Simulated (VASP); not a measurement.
# CaZrN2 (P1) in VASP: notebook

The runs below take CaZrN2 through single point, with PBEsol.

All numbers are computed with VASP 6.6.1; they aren't measurements. Logs are shortened: lines on timing, memory, paths and dates and some standing lists are left out, and cuts for length are marked.

## Step 1: The cell of the first run

The typed cell holds 16 atoms: a = 6.672 Å, b = 6.672 Å, c = 6.833 Å, α = 60.78°, β = 60.78°, γ = 60.00°.

## Step 2: Single point, PBEsol (dynamics (nve) at 800 K, volume x 1.02, from the last frame before)

Contents of INCAR:

```
SYSTEM = CaZrN2
  ALGO = Normal
  EDIFF = 1E-6
  ENCUT = 520
  GGA = PS
  ISIF = 2
  ISMEAR = -1
  LASPH = .TRUE.
  LCHARG = .FALSE.
  LREAL = Auto
  LWAVE = .FALSE.
  NBANDS = 78
  NELM = 100
  PREC = Accurate
  SIGMA = 0.0689
```

Contents of KPOINTS:

```
Automatic mesh
0
Gamma
  3 3 2
  0 0 0.5
```

Contents of POSCAR:

```
CaZrN2
1.0
    3.3361297857     -5.7783462895      0.0000000000
   -3.3361297857     -5.7783462895      0.0000000000
    0.0000000000     -3.8522308597     -5.6438246734
Ca Zr N
4 4 8
Direct
    0.4844375263      0.5112152615      0.0063566822
    0.0023861534      0.4934326969      0.0026462551
    0.4957633759      0.0356352938     -0.0086216356
    0.0246046139     -0.0206073562      0.0062494854
   -0.0016581463     -0.0087849673      0.4935555516
    0.5039097779      0.0055101032      0.4898378600
    0.0075539407      0.5113014290      0.4872376729
    0.4933761153      0.4953415664      0.5113659915
    0.7512475065      0.7304176814      0.2912817274
    0.2183690179      0.7305721125      0.2962297904
    0.7439069323      0.2137965609      0.2896735981
    0.2277364273      0.2137609519      0.3230513181
    0.2665983689      0.2598816039      0.7057758223
    0.7411081231      0.2648415801      0.7295028174
    0.2630405893      0.7336805527      0.7214129133
    0.7466953582      0.7748162666      0.7413449641
```

Potentials or basis: VASP PAW PBE potentials, release 64 (Ca_sv, Zr_sv, N).

Run with:

```console
cat potpaw_PBE.64/Ca_sv/POTCAR potpaw_PBE.64/Zr_sv/POTCAR potpaw_PBE.64/N/POTCAR > POTCAR
mpirun -np 1 vasp_std > vasp.out
```

OUTCAR:

```text
SYSTEM = CaZrN2
   EDIFF = 1E-6
   ENCUT = 520
   GGA = PS
   ISIF = 2
   ISMEAR = -1
   LASPH = .TRUE.
   LREAL = Auto
   NELM = 100
   PREC = Accurate

 ion  position               nearest neighbor table
   1  0.484  0.511  0.006-  15 2.44  10 2.45   4 3.10   7 3.27   6 3.38   8 3.41   8 3.43   6 3.46

   2  0.002  0.493  0.003-  15 2.41  16 2.47   8 3.36   7 3.39   5 3.39   5 3.44   7 3.45   8 3.48

   3  0.496  0.036  0.991-  14 2.28  16 2.44   8 3.22   6 3.34   5 3.43   5 3.43   6 3.50
   4  0.025  0.979  0.006-  10 2.34   1 3.10   7 3.25   5 3.29   6 3.41   6 3.43
   5  0.998  0.991  0.494-  12 2.18  11 2.19  10 2.19  16 2.24  15 2.35  14 2.43   7 3.19   6 3.26
                             4 3.29   8 3.31   8 3.37   2 3.39   6 3.41   3 3.43   3 3.43   2 3.44
   6  0.504  0.006  0.490-  12 2.14  11 2.14  13 2.25   9 2.27  16 2.36  15 2.45   5 3.26   8 3.31
                             7 3.33   3 3.34   7 3.34   8 3.37   1 3.38   5 3.41   4 3.41   4 3.43
   7  0.008  0.511  0.487-  10 2.06   9 2.16  12 2.24  13 2.28  14 2.45  16 2.47   5 3.19   4 3.25
                             8 3.27   1 3.27   6 3.33   6 3.34   2 3.39   8 3.41   2 3.45   5 3.48
   8  0.493  0.495  0.511-  15 2.14  13 2.21  14 2.22  10 2.34   9 2.36  11 2.40   3 3.22   7 3.27
                             6 3.31   5 3.31   2 3.36   5 3.37   6 3.37   1 3.41   7 3.41   1 3.43
   9  0.751  0.730  0.291-   7 2.16   6 2.27   8 2.36
  10  0.218  0.731  0.296-   7 2.06   5 2.19   8 2.34   4 2.34   1 2.45
  11  0.744  0.214  0.290-   6 2.14   5 2.19   8 2.40
  12  0.228  0.214  0.323-   6 2.14   5 2.18   7 2.24
  13  0.267  0.260  0.706-   8 2.21   6 2.25   7 2.28
  14  0.741  0.265  0.730-   8 2.22   3 2.28   5 2.43   7 2.45
  15  0.263  0.734  0.721-   8 2.14   5 2.35   2 2.41   1 2.44   6 2.45
  16  0.747  0.775  0.741-   5 2.24   6 2.36   3 2.44   7 2.47   2 2.47

  LATTYP: Found a trigonal (rhomboedric) cell.
 ALAT       =     6.8331866314
 COS(alpha) =     0.5232734868

  Lattice vectors:

 A1 = (  -3.3361297857,   1.9261154298,  -5.6438246734)
 A2 = (   3.3361297857,   1.9261154298,  -5.6438246734)
 A3 = (   0.0000000000,  -3.8522308597,  -5.6438246734)

Analysis of symmetry for initial positions (statically):
=====================================================================
 Subroutine PRICEL returns:
 Original cell was already a primitive cell.

 Routine SETGRP: Setting up the symmetry group for a
 trigonal (rhombohedral) supercell.

 Subroutine GETGRP returns: Found  1 space group operations
 (whereof  1 operations were pure point group operations)
 out of a pool of 12 trial point group operations.

The static configuration has the point symmetry C_1 .

Analysis of symmetry for dynamics (positions and initial velocities):
=====================================================================
 Subroutine PRICEL returns:
 Original cell was already a primitive cell.

[... 155 lines left out ...]
   EFERMI =   0.00;   METHOD = LEGACY
   ISMEAR =    -1;   SIGMA  =   0.07  broadening in eV -4-tet -1-fermi 0-gaus
   EFERMI_NEDOS =   21; number of points for ismear=-14 and -15
   IALGO  =     38    algorithm
   IMIX   =      4    mixing-type and parameters
     AMIX     =   0.40;   BMIX     =  1.00
     AMIX_MAG =   1.60;   BMIX_MAG =  1.00
  volume/ion in A,a.u.               =      13.60        91.78
  Fermi-wavevector in a.u.,A,eV,Ry     =   1.371707  2.592151 25.600467  1.881581
  Thomas-Fermi vector in A             =   2.497380
   LORBIT       =      0    0 simple, 1 ext, 2 COOP (PROOUT), +10 PAW based schemes
   GGA     = PS    functional components
   LHFCALC =     F    Hartree Fock is set to
   AEXX    =    0.0000 exact exchange contribution
   IVDW    =     0    specifies the selected vdW correction
   LEPSILON=     F    determine dielectric tensor
   LRPA    =     F    only Hartree local field effects (RPA)
 non-spin polarized calculation
  energy-cutoff  :      520.00
  volume of cell :      217.60
 maximum number of plane-waves:      5865
 NGX is ok and might be reduce to    50
   NGX = 25   NGY = 25   NGZ = 25

 number of electron     127.9999998 magnetization

 Free energy of the ion-electron system (eV)
  ---------------------------------------------------
  ext. energy  EPLUGINS =         0.00000000
  ---------------------------------------------------
  free energy    TOTEN  =      -138.93137832 eV

  energy without entropy =     -138.93133374  energy(sigma->0) =     -138.93135603

 E-fermi :   6.6703     XC(G=0): -11.4512

 val. band max:        6.0210150288   @ k =   0.0000   0.0000   0.2500
 cond. band min:       7.3260705375   @ k =   0.3333   0.0000   0.2500
 fundamental gap:      1.3050555086
 Fermi energy:         6.6703311129

 k-point     1 :       0.0000    0.0000    0.2500
  band No.  band energies     occupation
      1     -41.7314      2.00000
      2     -41.6771      2.00000
      3     -41.6455      2.00000
      4     -41.6239      2.00000
      5     -32.5941      2.00000
      6     -32.5104      2.00000
[... 700 lines left out ...]
     75      10.5200      0.00000
     76      10.7421      0.00000
 [bands above 76 left out]

------------------------ aborting loop because EDIFF is reached ----------------------------------------

  FORCE on cell =-STRESS in cart. coord.  units (eV):
  Direction    XX          YY          ZZ          XY          YZ          ZX
  --------------------------------------------------------------------------------------
  -------------------------------------------------------------------------------------
  Total       -6.1546653     -4.5326716     -6.0440693      0.4226229     -1.7337926     -1.6485240
  in kB      -45.3174028    -33.3745047    -44.5030732      3.1118139    -12.7660843    -12.1382435
  external PRESSURE =     -41.0649936 kB  Pullay stress =       0.0000000 kB

 VOLUME and BASIS-vectors are now :
 -----------------------------------------------------------------------------
  energy-cutoff  :      520.00
  volume of cell :      217.60
      direct lattice vectors                 reciprocal lattice vectors
     3.336129786 -5.778346289  0.000000000     0.149874265 -0.086529947  0.059061603
    -3.336129786 -5.778346289  0.000000000    -0.149874265 -0.086529947  0.059061603
     0.000000000 -3.852230860 -5.643824673     0.000000000  0.000000000 -0.177184810

 POSITION                                       TOTAL-FORCE (eV/Angst)
 -----------------------------------------------------------------------------------
     -0.08933     -5.77771     -0.03588         1.075094     -0.553310      0.886052
     -1.63819     -2.87521     -0.01493        -0.817006      0.385607      0.155216
      1.53505     -6.88962     -5.59517         1.354031      0.744205     -0.096962
     -3.18530     -5.82552     -0.03527        -1.427949      0.657228      0.975595
      0.02378    -13.39764     -2.78554        -0.700043     -0.658977     -1.771912
      1.66273     -4.83057     -2.76456         0.448434     -0.000077     -1.025517
[... 8 lines left out ...]
     -1.57012     -8.53845     -4.07153        -0.261700     -0.435249      0.081307
     -0.09382    -11.64765     -4.18402         0.585359      0.634459      0.741261
 -----------------------------------------------------------------------------------
    total drift:                               -0.000716      0.000874     -0.001375

  FREE ENERGIE OF THE ION-ELECTRON SYSTEM (eV)
  ---------------------------------------------------
  free  energy   TOTEN  =      -138.9313783235 eV

  energy  without entropy=     -138.9313337409  energy(sigma->0) =     -138.93135603
```

stdout:

```text
POSCAR found type information on POSCAR CaZrN
 POSCAR found :  3 types and      16 ions
 scaLAPACK will be used
 -----------------------------------------------------------------------------
|                                                                             |
|                                                                             |
|     You enforced a specific xc type in the INCAR file but a different       |
[... 22 lines left out ...]
 -----------------------------------------------------------------------------

 POSCAR, INCAR and KPOINTS ok, starting setup
 FFT: planning ... GRIDC
 FFT: planning ... GRID_SOFT
 FFT: planning ... GRID
 WAVECAR not read
 entering main loop
```

It took 8.6 min on 1 thread of Intel Xeon Platinum 8375C at 2.90GHz (Ice Lake), shared host; peak memory 0.41 GiB.

Results:

```
Free energy            : -138.9314 eV
Pressure               : -4.1 GPa
Largest force          : 3.082 eV/Å
Band gap on the k mesh : 1.31 eV, indirect (least direct gap 1.46 eV)
```

Forces on the atoms (eV/Å):
```
Ca   1.075 -0.553  0.886
Ca  -0.817  0.386  0.155
Ca   1.354  0.744 -0.097
Ca  -1.428  0.657  0.976
Zr  -0.700 -0.659 -1.772
Zr   0.448  0.000 -1.026
Zr   0.276  2.198 -2.143
Zr   0.558 -1.069 -0.349
N   -0.389  0.392  0.116
N    0.253 -1.105  0.474
N   -0.350 -0.405  0.298
N   -0.582 -0.347  1.495
N   -0.043 -0.278 -0.475
N    0.020 -0.161  0.638
N   -0.262 -0.435  0.081
N    0.585  0.634  0.741
```

Caveat: the k points lie up to 0.56 Å⁻¹ apart; the PAW data sets were made with another functional, which shifts forces and pressure a little. A k mesh can miss the band edges.

## Step 3: Single point, PBEsol (dynamics (nve) at 800 K, volume x 1.02, from the last frame before)

Contents of INCAR:

```
SYSTEM = CaZrN2
PREC = Accurate ; ENCUT = 520
EDIFF = 1E-6 ; ISMEAR = -1
SIGMA = 0.0689 ; LREAL = Auto
LASPH = .True. ; NELM = 100
ALGO = Normal ; ISIF = 2
LWAVE = .False. ; LCHARG = .False.
GGA = PS ; NBANDS = 78
```

KPOINTS is that of step 2.

Contents of POSCAR:

```
CaZrN2
1.0
    3.3361297857     -5.7783462895      0.0000000000
   -3.3361297857     -5.7783462895      0.0000000000
    0.0000000000     -3.8522308597     -5.6438246734
Ca Zr N
4 4 8
Direct
    0.4842794862      0.5147075590      0.0050279733
   -0.0003748643      0.4931700833      0.0029947777
    0.4976325206      0.0446978037     -0.0123781308
    0.0301034928     -0.0243596161      0.0046300163
   -0.0042092857     -0.0120839793      0.4943123080
    0.5057288667      0.0065984050      0.4873188235
    0.0078792177      0.5124522134      0.4857301845
    0.4921510650      0.4930757892      0.5173153259
    0.7504945500      0.7286278947      0.2931868185
    0.2205794601      0.7327909476      0.2958072046
    0.7460680188      0.2105687683      0.2883927291
    0.2254507831      0.2182951862      0.3202064388
    0.2683378709      0.2595960048      0.7077886418
    0.7351005598      0.2699897579      0.7275420903
    0.2647327699      0.7262798615      0.7227816660
    0.7458335451      0.7728423864      0.7433032106
```

Potentials or basis: VASP PAW PBE potentials, release 64 (Ca_sv, Zr_sv, N).

Run with:

```console
cat potpaw_PBE.64/Ca_sv/POTCAR potpaw_PBE.64/Zr_sv/POTCAR potpaw_PBE.64/N/POTCAR > POTCAR
mpirun -np 1 vasp_std > vasp.out
```

Run time: 7.4 min. Hardware: 1 thread of Intel Xeon Platinum 8375C at 2.90GHz (Ice Lake), shared host; peak memory 0.4 GiB.

Results (log left out):

```
Free energy            : -138.7776 eV
Pressure               : -3.5 GPa
Largest force          : 3.077 eV/Å
Band gap on the k mesh : 1.37 eV, indirect (least direct gap 1.48 eV)
```

Forces in eV/Å, atoms in the order of the input:
```
Ca   1.130 -0.561  0.777
Ca  -0.750  0.353  0.021
Ca   1.482  1.204 -0.545
Ca  -1.557  0.607  0.937
Zr  -0.611 -1.092 -1.469
Zr   0.309  0.156 -0.948
Zr   0.414  2.279 -2.025
Zr   0.422 -1.098  0.233
N   -0.436  0.169  0.218
N    0.162 -0.685  0.354
N   -0.319 -0.298  0.264
N   -0.348 -0.363  1.145
N   -0.049  0.042 -0.381
N    0.426 -0.509  0.582
N   -0.754 -0.684 -0.088
N    0.477  0.481  0.925
```

Stress tensor (GPa, compression positive):
```
-3.71  0.48 -1.23
 0.48 -2.91 -1.14
-1.23 -1.14 -3.74
```

Levels at points of the mesh, in eV from the valence-band top:
```csv
k point,band 62,band 63,band 64,band 65,band 66,band 67
"(0.00, 0.00, 0.25)",-0.51,-0.05,0.00,1.48,1.58,1.83
```

Caveat: the k points lie up to 0.56 Å⁻¹ apart; the PAW data sets were made with another functional, which shifts forces and pressure a little. A k mesh can miss the band edges.
